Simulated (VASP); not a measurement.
# ZrCo3B2 in VASP: single point with r2SCAN

Aim: the single point of ZrCo3B2 with r2SCAN.

Program: VASP 6.6.1. These are calculated values, not measurements. Logs are shortened: lines on timing, memory, paths and dates and some standing lists are left out, and cuts for length are marked.

## Step 1: The cell of the first run

The typed cell holds 6 atoms: a = 4.918 Å, b = 4.918 Å, c = 3.078 Å, α = 90.00°, β = 90.00°, γ = 60.00°.

## Step 2: Single point, r2SCAN

Contents of POSCAR:

```
ZrCo3B2
1.0
    2.4592270000      4.2595050000      0.0000000000
   -2.4592270000      4.2595050000      0.0000000000
    0.0000000000      0.0000000000      3.0777010000
Zr Co B
1 3 2
Direct
    0.0000000000      0.0000000000      0.0000000000
    0.5000000000      0.5000000000      0.5000000000
    0.5000000000      0.0000000000      0.5000000000
    0.0000000000      0.5000000000      0.5000000000
    0.3333000000      0.3334000000      0.0000000000
    0.6666000000      0.6667000000      0.0000000000
```

Contents of INCAR.step1:

```
SYSTEM = ZrCo3B2
PREC = Accurate
ENCUT = 520
ISMEAR = 1
SIGMA = 0.0113
LREAL = .FALSE.
LASPH = .TRUE.
NELM = 80
NBANDS = 32
GGA = PE
ALGO = Normal
EDIFF = 1E-4
LWAVE = .TRUE.
LCHARG = .FALSE.
```

Contents of INCAR.step2:

```
SYSTEM = ZrCo3B2
PREC = Accurate
ENCUT = 520
EDIFF = 1E-6
ISMEAR = 1
SIGMA = 0.0113
LREAL = .FALSE.
LASPH = .TRUE.
NELM = 80
ALGO = Normal
ISIF = 2
LWAVE = .FALSE.
LCHARG = .FALSE.
METAGGA = R2SCAN
LMIXTAU = .TRUE.
NBANDS = 32
ISTART = 1
```

Contents of KPOINTS:

```
regular mesh
0
G
  6 6 8
  0 0 0
```

Potentials or basis: VASP PAW PBE potentials, release 64 (Zr_sv, Co, B).

Started as:

```sh
$ cat potpaw_PBE.64/Zr_sv/POTCAR potpaw_PBE.64/Co/POTCAR potpaw_PBE.64/B/POTCAR > POTCAR
$ cp INCAR.step1 INCAR
$ mpirun -np 1 vasp_std > vasp.out
$ cp INCAR.step2 INCAR
$ mpirun -np 1 vasp_std > vasp.out
```

OUTCAR:

```text
SYSTEM = ZrCo3B2
   PREC = Accurate
   ENCUT = 520
   EDIFF = 1E-6
   ISMEAR = 1
   LREAL = .FALSE.
   LASPH = .TRUE.
   NELM = 80
   ISIF = 2
   METAGGA = R2SCAN
   ISTART = 1

 ion  position               nearest neighbor table
   1  0.000  0.000  0.000-   6 2.84   5 2.84   6 2.84   5 2.84   6 2.84   5 2.84   3 2.90   4 2.90
                             4 2.90   3 2.90   4 2.90   3 2.90   4 2.90   3 2.90   2 2.90   2 2.90
   2  0.500  0.500  0.500-   5 2.09   6 2.09   5 2.09   6 2.09   3 2.46   4 2.46   3 2.46   4 2.46
                             1 2.90   1 2.90   1 2.90   1 2.90
   3  0.500  0.000  0.500-   6 2.09   6 2.09   5 2.09   5 2.09   2 2.46   2 2.46   4 2.46   4 2.46
                             1 2.90   1 2.90   1 2.90   1 2.90
   4  0.000  0.500  0.500-   5 2.09   5 2.09   6 2.09   6 2.09   2 2.46   2 2.46   3 2.46   3 2.46
                             1 2.90   1 2.90   1 2.90   1 2.90
   5  0.333  0.333  0.000-   2 2.09   2 2.09   4 2.09   4 2.09   3 2.09   3 2.09   1 2.84   1 2.84
                             1 2.84
   6  0.667  0.667  0.000-   2 2.09   2 2.09   3 2.09   3 2.09   4 2.09   4 2.09   1 2.84   1 2.84
                             1 2.84

  LATTYP: Found a hexagonal cell.
 ALAT       =     4.9184530375
 C/A-ratio  =     0.6257457328

  Lattice vectors:

 A1 = (   2.4592270000,  -4.2595050000,   0.0000000000)
 A2 = (   2.4592270000,   4.2595050000,   0.0000000000)
 A3 = (   0.0000000000,   0.0000000000,   3.0777010000)

Analysis of symmetry for initial positions (statically):
=====================================================================
 Subroutine PRICEL returns:
 Original cell was already a primitive cell.

 Routine SETGRP: Setting up the symmetry group for a
 hexagonal supercell.

 Subroutine GETGRP returns: Found  4 space group operations
 (whereof  4 operations were pure point group operations)
 out of a pool of 24 trial point group operations.

The static configuration has the point symmetry C_2v.

Analysis of symmetry for dynamics (positions and initial velocities):
=====================================================================
 Subroutine PRICEL returns:
 Original cell was already a primitive cell.

 Routine SETGRP: Setting up the symmetry group for a
 hexagonal supercell.

 Subroutine GETGRP returns: Found  4 space group operations
 (whereof  4 operations were pure point group operations)
 out of a pool of 24 trial point group operations.

The dynamic configuration has the point symmetry C_2v.

 Subroutine INISYM returns: Found  4 space group operations
 (whereof  4 operations are pure point group operations),
 and found     1 'primitive' translations

----------------------------------------------------------------------------------------

[... 110 lines left out ...]
   PSTRESS=    0.0 pullay stress
   NELECT =      45.0000    total number of electrons
   NUPDOWN=      -1.0000    fix difference up-down
   EMIN   =  10.00;   EMAX   =-10.00  energy-range for DOS
   EFERMI =   0.00;   METHOD = LEGACY
   ISMEAR =     1;   SIGMA  =   0.01  broadening in eV -4-tet -1-fermi 0-gaus
   EFERMI_NEDOS =   21; number of points for ismear=-14 and -15
   IALGO  =     38    algorithm
   IMIX   =      4    mixing-type and parameters
     AMIX     =   0.40;   BMIX     =  1.00
     AMIX_MAG =   1.60;   BMIX_MAG =  1.00
  volume/ion in A,a.u.               =      10.75        72.52
  Fermi-wavevector in a.u.,A,eV,Ry     =   1.452137  2.744141 28.690633  2.108702
  Thomas-Fermi vector in A             =   2.569554
   LORBIT       =      0    0 simple, 1 ext, 2 COOP (PROOUT), +10 PAW based schemes
   METAGGA = R2SCAN    functional components
   LHFCALC =     F    Hartree Fock is set to
   AEXX    =    0.0000 exact exchange contribution
   IVDW    =     0    specifies the selected vdW correction
   LEPSILON=     F    determine dielectric tensor
   LRPA    =     F    only Hartree local field effects (RPA)
 non-spin polarized calculation
 Methfessel and Paxton  Order N= 1 SIGMA  =   0.01
  energy-cutoff  :      520.00
  volume of cell :       64.48
 maximum number of plane-waves:      1756
 NGX is ok and might be reduce to    40
   NGX = 19   NGY = 19   NGZ = 11

 number of electron      45.0000000 magnetization

 Free energy of the ion-electron system (eV)
  ---------------------------------------------------
  ext. energy  EPLUGINS =         0.00000000
  ---------------------------------------------------
  free energy    TOTEN  =       -79.88094198 eV

  energy without entropy =      -79.88104815  energy(sigma->0) =      -79.88097737

 E-fermi :  10.0285     XC(G=0): -13.9261

 val. band max:       10.0238376452   @ k =  -0.3333   0.3333   0.0000
 cond. band min:      10.0402270590   @ k =   0.0000   0.0000   0.3750
 fundamental gap:      0.0163894138
 Fermi energy:        10.0285423066

 k-point     1 :       0.0000    0.0000    0.0000
  band No.  band energies     occupation
      1     -40.8298      2.00000
      2     -18.1536      2.00000
      3     -18.1536      2.00000
      4     -17.7754      2.00000
      5      -1.7348      2.00000
      6       3.6866      2.00000
[... 829 lines left out ...]
     31      15.3992      0.00000
     32      15.6621      0.00000

 [... further k-points ...]

------------------------ aborting loop because EDIFF is reached ----------------------------------------

  FORCE on cell =-STRESS in cart. coord.  units (eV):
  Direction    XX          YY          ZZ          XY          YZ          ZX
  --------------------------------------------------------------------------------------
  -------------------------------------------------------------------------------------
  Total       -5.1245546     -5.1228900     -5.9782916      0.0000000      0.0000000      0.0000000
  in kB     -127.3363900   -127.2950286   -148.5502901      0.0000000      0.0000000      0.0000000
  external PRESSURE =    -134.3939029 kB  Pullay stress =       0.0000000 kB

 VOLUME and BASIS-vectors are now :
 -----------------------------------------------------------------------------
  energy-cutoff  :      520.00
  volume of cell :       64.48
      direct lattice vectors                 reciprocal lattice vectors
     2.459227000  4.259505000  0.000000000     0.203315920  0.117384532  0.000000000
    -2.459227000  4.259505000  0.000000000    -0.203315920  0.117384532  0.000000000
     0.000000000  0.000000000  3.077701000     0.000000000  0.000000000  0.324917853

 POSITION                                       TOTAL-FORCE (eV/Angst)
 -----------------------------------------------------------------------------------
      0.00000      0.00000      0.00000        -0.000410      0.000000      0.000000
      0.00000      4.25950      1.53885        -0.000167      0.000000      0.000000
      1.22961      2.12975      1.53885        -0.000730      0.000324      0.000000
     -1.22961      2.12975      1.53885        -0.000730     -0.000324      0.000000
     -0.00025      2.83981      0.00000         0.001018     -0.001455      0.000000
     -0.00025      5.67920      0.00000         0.001018      0.001455      0.000000
 -----------------------------------------------------------------------------------
    total drift:                               -0.000001      0.000000     -0.000000

  FREE ENERGIE OF THE ION-ELECTRON SYSTEM (eV)
  ---------------------------------------------------
  free  energy   TOTEN  =       -79.8809419781 eV

  energy  without entropy=      -79.8810481463  energy(sigma->0) =      -79.88097737
```

OUTCAR.step1:

```text
SYSTEM = ZrCo3B2
   PREC = Accurate
   ENCUT = 520
   ISMEAR = 1
   LREAL = .FALSE.
   LASPH = .TRUE.
   NELM = 80
[... 1083 lines left out ...]
     -1.22961      2.12975      1.53885        -0.000739     -0.000364      0.000000
     -0.00025      2.83981      0.00000         0.000972     -0.001619      0.000000
     -0.00025      5.67920      0.00000         0.000972      0.001619      0.000000
 -----------------------------------------------------------------------------------
    total drift:                               -0.000046      0.000000     -0.000000

  FREE ENERGIE OF THE ION-ELECTRON SYSTEM (eV)
  ---------------------------------------------------
  free  energy   TOTEN  =       -46.3921993014 eV

  energy  without entropy=      -46.3922242310  energy(sigma->0) =      -46.39220761
```

Wall time 7.9 min (1 thread of AMD EPYC 7R13 (Zen 3), shared host); peak memory 0.26 GiB.

Results:

* Free energy: -79.8809 eV
* Pressure: -13.4 GPa
* Band gap on the k mesh: zero (an odd number of electrons rules out a gap without spin polarisation)

Stress tensor (GPa, compression positive):
```
-12.73   0.00   0.00
  0.00 -12.73   0.00
  0.00   0.00 -14.86
```

Caveat: the cell stands under tension; the PAW data sets were made with another functional, which shifts forces and pressure a little; the run has no spin polarisation.
